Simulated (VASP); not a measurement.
# SnClF (P4/nmm) in VASP: a series of runs

Runs on SnClF. Level: PBEsol. Tasks: single point, relaxation of cell and atoms.

All numbers are computed with VASP 6.6.1; they aren't measurements. Logs are shortened: lines on timing, memory, paths and dates and some standing lists are left out, and cuts for length are marked.

**1. The cell of the first run**

It takes space group P4/nmm (No. 129, tetragonal). Conventional cell: a = 3.971 Å, b = 3.971 Å, c = 7.242 Å, α = 90.00°, β = 90.00°, γ = 90.00°. Within 3.3 Å of Sn (site symmetry 4mm) lie 4 F at 2.48 Å and 5 Cl at 3.00 to 3.24 Å. Cl (site symmetry 4mm) has 6 Sn at 3.00 to 4.00 Å and 4 F at 3.21 Å and 8 Cl at 3.56 to 3.97 Å within 4.1 Å. Within 3.3 Å of F (site symmetry -4m2) lie 4 Sn at 2.48 Å and 4 F at 2.81 Å and 4 Cl at 3.21 Å.

**2. Single point, PBEsol**

File INCAR:

```
ALGO = Normal
EDIFF = 1E-7
ENCUT = 520
GGA = PS
ISIF = 2
ISMEAR = 0
LASPH = T
LCHARG = F
LREAL = F
LWAVE = F
NBANDS = 37
NELM = 100
PREC = Accurate
SIGMA = 0.02
```

File KPOINTS:

```
k-points
0
Gamma
  6 6 4
```

File POSCAR:

```
SnClF
1.0
    3.9712586655      0.0000000000      0.0000000000
    0.0000000000      3.9712586655      0.0000000000
    0.0000000000      0.0000000000      7.2420017858
Sn Cl F
2 2 2
Direct
    0.0000000000      0.5000000000      0.7959391445
    0.5000000000      0.0000000000      0.2040608555
    0.5000000000      0.0000000000      0.6512405411
    0.0000000000      0.5000000000      0.3487594589
    0.5000000000      0.5000000000      0.0000000000
    0.0000000000      0.0000000000      0.0000000000
```

Potentials or basis: VASP PAW PBE potentials, release 64 (Sn_d, Cl, F).

Started as:

```bash
> cat potpaw_PBE.64/Sn_d/POTCAR potpaw_PBE.64/Cl/POTCAR potpaw_PBE.64/F/POTCAR > POTCAR
> mpirun -np 1 vasp_std > vasp.out
```

OUTCAR:

```text
EDIFF = 1E-7
   ENCUT = 520
   GGA = PS
   ISIF = 2
   ISMEAR = 0
   LASPH = T
   LREAL = F
   NELM = 100
   PREC = Accurate

 ion  position               nearest neighbor table
   1  0.000  0.500  0.796-   5 2.48   6 2.48   6 2.48   5 2.48   3 3.00   3 3.00   3 3.00   3 3.00

   2  0.500  0.000  0.204-   5 2.48   6 2.48   5 2.48   6 2.48   4 3.00   4 3.00   4 3.00   4 3.00

   3  0.500  0.000  0.651-   1 3.00   1 3.00   1 3.00   1 3.00
   4  0.000  0.500  0.349-   2 3.00   2 3.00   2 3.00   2 3.00
   5  0.500  0.500  0.000-   1 2.48   2 2.48   2 2.48   1 2.48
   6  0.000  0.000  0.000-   1 2.48   2 2.48   1 2.48   2 2.48

  LATTYP: Found a simple tetragonal cell.
 ALAT       =     3.9712586655
 C/A-ratio  =     1.8236036471

  Lattice vectors:

 A1 = (   3.9712586655,   0.0000000000,   0.0000000000)
 A2 = (   0.0000000000,   3.9712586655,   0.0000000000)
 A3 = (   0.0000000000,   0.0000000000,   7.2420017858)

Analysis of symmetry for initial positions (statically):
=====================================================================
 Subroutine PRICEL returns:
 Original cell was already a primitive cell.

 Routine SETGRP: Setting up the symmetry group for a
 simple tetragonal supercell.

 Subroutine GETGRP returns: Found 16 space group operations
 (whereof  8 operations were pure point group operations)
 out of a pool of 16 trial point group operations.

The static configuration has the point symmetry D_2d.
 The point group associated with its full space group is D_4h.

Analysis of symmetry for dynamics (positions and initial velocities):
=====================================================================
 Subroutine PRICEL returns:
 Original cell was already a primitive cell.

 Routine SETGRP: Setting up the symmetry group for a
 simple tetragonal supercell.

 Subroutine GETGRP returns: Found 16 space group operations
 (whereof  8 operations were pure point group operations)
 out of a pool of 16 trial point group operations.

The dynamic configuration has the point symmetry D_2d.
 The point group associated with its full space group is D_4h.

 Subroutine INISYM returns: Found 16 space group operations
 (whereof  8 operations are pure point group operations),
 and found     1 'primitive' translations

[... 101 lines left out ...]
   NELM   =    100;   NELMIN=  2; NELMDL= -5     # of ELM steps
   EDIFF  = 0.1E-06   stopping-criterion for ELM
   LREAL  =      F    real-space projection
   EDIFFG = 0.1E-05   stopping-criterion for IOM
   NSW    =      0    number of steps for IOM
   IBRION =     -1    ionic relax: 0-MD 1-quasi-New 2-CG
   NFREE  =      0    steps in history (QN), initial steepest desc. (CG)
   ISIF   =      2    stress and relaxation
   ISYM   =      2    0-nonsym 1-usesym 2-fastsym
   POTIM  = 0.5000    time-step for ionic-motion
   TEBEG  =    0.0;   TEEND  =   0.0 temperature during run
   PSTRESS=    0.0 pullay stress
   NELECT =      56.0000    total number of electrons
   NUPDOWN=      -1.0000    fix difference up-down
   EMIN   =  10.00;   EMAX   =-10.00  energy-range for DOS
   EFERMI =   0.00;   METHOD = LEGACY
   ISMEAR =     0;   SIGMA  =   0.02  broadening in eV -4-tet -1-fermi 0-gaus
   EFERMI_NEDOS =   21; number of points for ismear=-14 and -15
   IALGO  =     38    algorithm
   IMIX   =      4    mixing-type and parameters
     AMIX     =   0.40;   BMIX     =  1.00
     AMIX_MAG =   1.60;   BMIX_MAG =  1.00
  volume/ion in A,a.u.               =      19.04       128.46
  Fermi-wavevector in a.u.,A,eV,Ry     =   1.290920  2.439484 22.673746  1.666473
  Thomas-Fermi vector in A             =   2.422721
   LORBIT       =      0    0 simple, 1 ext, 2 COOP (PROOUT), +10 PAW based schemes
   GGA     = PS    functional components
   LHFCALC =     F    Hartree Fock is set to
   AEXX    =    0.0000 exact exchange contribution
   IVDW    =     0    specifies the selected vdW correction
   LEPSILON=     F    determine dielectric tensor
   LRPA    =     F    only Hartree local field effects (RPA)
 non-spin polarized calculation
 Gauss-broadening in eV      SIGMA  =   0.02
  energy-cutoff  :      520.00
  volume of cell :      114.21
 maximum number of plane-waves:      3114
 NGX is ok and might be reduce to    30
   NGX = 15   NGY = 15   NGZ = 27

 number of electron      55.9999996 magnetization

 Free energy of the ion-electron system (eV)
  ---------------------------------------------------
  ext. energy  EPLUGINS =         0.00000000
  ---------------------------------------------------
  free energy    TOTEN  =       -26.16130166 eV

  energy without entropy =      -26.16130166  energy(sigma->0) =      -26.16130166

 E-fermi :   4.1892     XC(G=0): -10.1051

 val. band max:        4.0884326947   @ k =   0.5000   0.0000   0.0000
 cond. band min:       6.4239411919   @ k =   0.0000   0.0000   0.5000
 fundamental gap:      2.3355084972
 Fermi energy:         4.1891937894

 k-point     1 :       0.0000    0.0000    0.0000
  band No.  band energies     occupation
      1     -18.6864      2.00000
      2     -18.2071      2.00000
      3     -16.2577      2.00000
      4     -16.2535      2.00000
      5     -16.2460      2.00000
      6     -16.2460      2.00000
[... 949 lines left out ...]
     36      13.6183      0.00000
     37      15.1333      0.00000

 [... further k-points ...]

------------------------ aborting loop because EDIFF is reached ----------------------------------------

  FORCE on cell =-STRESS in cart. coord.  units (eV):
  Direction    XX          YY          ZZ          XY          YZ          ZX
  --------------------------------------------------------------------------------------
  -------------------------------------------------------------------------------------
  Total       -0.0688229     -0.0688229     -0.0711216      0.0000000      0.0000000      0.0000000
  in kB       -0.9654477     -0.9654477     -0.9976937      0.0000000      0.0000000      0.0000000
  external PRESSURE =      -0.9761963 kB  Pullay stress =       0.0000000 kB

 VOLUME and BASIS-vectors are now :
 -----------------------------------------------------------------------------
  energy-cutoff  :      520.00
  volume of cell :      114.21
      direct lattice vectors                 reciprocal lattice vectors
     3.971258666  0.000000000  0.000000000     0.251809334  0.000000000  0.000000000
     0.000000000  3.971258666  0.000000000     0.000000000  0.251809334  0.000000000
     0.000000000  0.000000000  7.242001786     0.000000000  0.000000000  0.138083368

 POSITION                                       TOTAL-FORCE (eV/Angst)
 -----------------------------------------------------------------------------------
      0.00000      1.98563      5.76419         0.000000      0.000000     -0.022550
      1.98563      0.00000      1.47781         0.000000      0.000000      0.022550
      1.98563      0.00000      4.71629         0.000000      0.000000     -0.005689
      0.00000      1.98563      2.52572         0.000000     -0.000000      0.005689
      1.98563      1.98563      0.00000         0.000000     -0.000000      0.000000
      0.00000      0.00000      0.00000         0.000000      0.000000      0.000000
 -----------------------------------------------------------------------------------
    total drift:                                0.000000      0.000000      0.000000

  FREE ENERGIE OF THE ION-ELECTRON SYSTEM (eV)
  ---------------------------------------------------
  free  energy   TOTEN  =       -26.1613016640 eV

  energy  without entropy=      -26.1613016640  energy(sigma->0) =      -26.16130166
```

OSZICAR:

```text
N       E                     dE             d eps       ncg     rms          rms(c)
DAV:   1     0.656092781605E+03    0.65609E+03   -0.26565E+04  2410   0.203E+03
DAV:   2     0.825956038846E+02   -0.57350E+03   -0.54797E+03  2358   0.587E+02
DAV:   3    -0.220254353983E+02   -0.10462E+03   -0.10103E+03  2557   0.194E+02
DAV:   4    -0.277404539817E+02   -0.57150E+01   -0.56794E+01  2578   0.495E+01
DAV:   5    -0.278947604441E+02   -0.15431E+00   -0.15426E+00  2601   0.889E+00    0.844E+00
DAV:   6    -0.262115885517E+02    0.16832E+01   -0.54707E+00  2967   0.169E+01    0.401E+00
DAV:   7    -0.261763352570E+02    0.35253E-01   -0.65378E-01  2463   0.414E+00    0.239E+00
DAV:   8    -0.261632146670E+02    0.13121E-01   -0.14003E-01  2720   0.222E+00    0.638E-01
DAV:   9    -0.261607247680E+02    0.24899E-02   -0.20038E-02  3160   0.121E+00    0.256E-01
DAV:  10    -0.261611616060E+02   -0.43684E-03   -0.54562E-03  2674   0.524E-01    0.723E-02
DAV:  11    -0.261612665966E+02   -0.10499E-03   -0.25691E-04  2904   0.104E-01    0.402E-02
DAV:  12    -0.261613038798E+02   -0.37283E-04   -0.64191E-05  2413   0.481E-02    0.106E-02
DAV:  13    -0.261613018875E+02    0.19923E-05   -0.10714E-05  3226   0.239E-02    0.302E-03
DAV:  14    -0.261613017847E+02    0.10282E-06   -0.88699E-07  2737   0.688E-03    0.127E-03
DAV:  15    -0.261613016478E+02    0.13691E-06   -0.10682E-07  1639   0.264E-03    0.469E-04
DAV:  16    -0.261613016640E+02   -0.16260E-07   -0.24087E-08  1385   0.113E-03
   1 F= -.26161302E+02 E0= -.26161302E+02  d E =-.297099E-14
```

It took 71 s on 1 thread of Intel Xeon Platinum 8488C (Sapphire Rapids), shared host; peak memory 0.27 GiB.

Results:

- Free energy: -26.1613 eV
- Pressure: -0.1 GPa
- Largest force: 0.023 eV/Å
- Band gap on the k mesh: 2.34 eV (least direct gap 2.72 eV)

Forces on the atoms (eV/Å):
```
Sn   0.000  0.000 -0.023
Sn   0.000  0.000  0.023
Cl   0.000  0.000 -0.006
Cl   0.000  0.000  0.006
F    0.000  0.000  0.000
F    0.000  0.000  0.000
```

Levels at points of the mesh, in eV from the valence-band top:
| k point | band 25 | band 26 | band 27 | band 28 | band 29 | band 30 | band 31 | band 32 |
| --- | --- | --- | --- | --- | --- | --- | --- | --- |
| (0.00, 0.00, 0.00) | -2.38 | -1.89 | -1.89 | -0.57 | 3.35 | 4.39 | 5.64 | 5.64 |
| (0.50, 0.00, 0.00) | -1.79 | -1.79 | 0.00 | 0.00 | 3.51 | 3.51 | 4.67 | 4.67 |
| (0.50, 0.50, 0.00) | -2.16 | -2.16 | -1.03 | -1.03 | 4.13 | 4.13 | 5.22 | 5.22 |
| (0.00, 0.00, 0.50) | -1.69 | -1.69 | -1.48 | -0.38 | 2.34 | 4.11 | 5.91 | 5.91 |
| (0.50, 0.00, 0.50) | -1.64 | -1.64 | -0.04 | -0.04 | 3.32 | 3.32 | 4.72 | 4.72 |
| (0.50, 0.50, 0.50) | -2.71 | -2.71 | -1.69 | -1.69 | 4.34 | 4.34 | 5.10 | 5.10 |

Caveat: the PAW data sets were made with another functional, which shifts forces and pressure a little; spin-orbit coupling is left out, which moves the levels of the heavy elements. A k mesh can miss the band edges.

**3. Relaxation of cell and atoms, PBEsol**

This run uses another cell than the first one, of 20.18 Å³/atom.

File INCAR:

```
PREC = Accurate
ENCUT = 600
EDIFF = 1E-7
ISMEAR = 0
SIGMA = 0.02
LREAL = F
LASPH = T
NELM = 100
ALGO = Normal
ISIF = 3
LWAVE = F
LCHARG = F
GGA = PS
IBRION = 2
NSW = 100
EDIFFG = -0.005
```

File KPOINTS:

```
regular mesh
0
Gamma
  6 6 4
```

File POSCAR:

```
SnClF
1.0
    4.0549780000      0.0000000000      0.0000000000
    0.0000000000      4.0549780000      0.0000000000
    0.0000000000      0.0000000000      7.3638700000
Sn Cl F
2 2 2
Direct
    0.0000000000      0.5000000000      0.7963900000
    0.5000000000      0.0000000000      0.2036100000
    0.5000000000      0.0000000000      0.6506330000
    0.0000000000      0.5000000000      0.3493670000
    0.5000000000      0.5000000000      0.0000000000
    0.0000000000      0.0000000000      0.0000000000
```

Potentials or basis: VASP PAW PBE potentials, release 64 (Sn_d, Cl, F).

Started as:

```bash
> cat potpaw_PBE.64/Sn_d/POTCAR potpaw_PBE.64/Cl/POTCAR potpaw_PBE.64/F/POTCAR > POTCAR
> mpirun -np 1 vasp_std > vasp.out
```

Wall time 8.2 min (1 thread of Intel Xeon Platinum 8488C (Sapphire Rapids), shared host); peak memory 0.32 GiB.

Results (log left out):

```
Free energy                           : -26.1725 eV
Relaxed volume                        : 18.99 Å³/atom
Relaxed cell                          : a = 3.971 Å, b = 3.971 Å, c = 7.223 Å, α = 90.00°, β = 90.00°, γ = 90.00°
Space group after relaxing (to 0.1 Å) : P4/nmm (No. 129)
Energy gained by relaxing             : 13.3 meV/atom
Ionic steps                           : 12
Pressure after relaxing               : 0.0 GPa
Band gap on the k mesh                : 2.34 eV (least direct gap 2.72 eV)
```

The path:
```csv
step,energy change (eV),largest force (eV/Å),pressure (GPa),volume (Å³)
1,0.0000,0.1835,-3.43,121.08
2,-0.0769,0.1620,0.39,113.66
3,-0.0780,0.1241,-0.03,114.37
4,-0.0792,0.0715,-0.02,114.23
5,-0.0798,0.0131,0.00,114.04
6,-0.0798,0.0127,0.00,114.05
7,-0.0798,0.0108,-0.01,114.04
8,-0.0799,0.0063,-0.03,114.01
9,-0.0799,0.0061,-0.06,113.96
10,-0.0799,0.0019,-0.04,113.99
11,-0.0799,0.0064,0.07,113.78
12,-0.0799,0.0017,0.00,113.91
```

Final structure:
```yaml
crystal:
  lattice:
    - [3.97132, 0.00000, 0.00000]
    - [0.00000, 3.97132, 0.00000]
    - [0.00000, 0.00000, 7.22285]
  atoms:
    - { symbol: Sn, position: [0.00000, 0.50000, 0.79528] }
    - { symbol: Sn, position: [0.50000, 0.00000, 0.20472] }
    - { symbol: Cl, position: [0.50000, 0.00000, 0.65065] }
    - { symbol: Cl, position: [0.00000, 0.50000, 0.34935] }
    - { symbol: F, position: [0.50000, 0.50000, 0.00000] }
    - { symbol: F, position: [0.00000, 0.00000, 0.00000] }
```

Levels at points of the mesh, in eV from the valence-band top:
```tsv
k point	band 24	band 25	band 26	band 27	band 28	band 29	band 30	band 31	band 32	band 33
(0.00, 0.00, 0.00)	-2.40	-2.40	-1.89	-1.89	-0.56	3.38	4.41	5.64	5.64	6.35
(0.50, 0.00, 0.00)	-1.84	-1.81	-1.81	0.00	0.00	3.51	3.51	4.67	4.67	5.35
(0.50, 0.50, 0.00)	-3.14	-2.16	-2.16	-1.01	-1.01	4.15	4.15	5.24	5.24	5.80
(0.00, 0.00, 0.50)	-2.60	-1.69	-1.69	-1.46	-0.38	2.34	4.13	5.93	5.93	6.25
(0.50, 0.00, 0.50)	-1.82	-1.64	-1.64	-0.04	-0.04	3.32	3.32	4.72	4.72	4.96
(0.50, 0.50, 0.50)	-2.97	-2.73	-2.73	-1.69	-1.69	4.35	4.35	5.12	5.12	5.83
```

Caveat: the PAW data sets were made with another functional, which shifts forces and pressure a little; spin-orbit coupling is left out, which moves the levels of the heavy elements. A k mesh can miss the band edges.
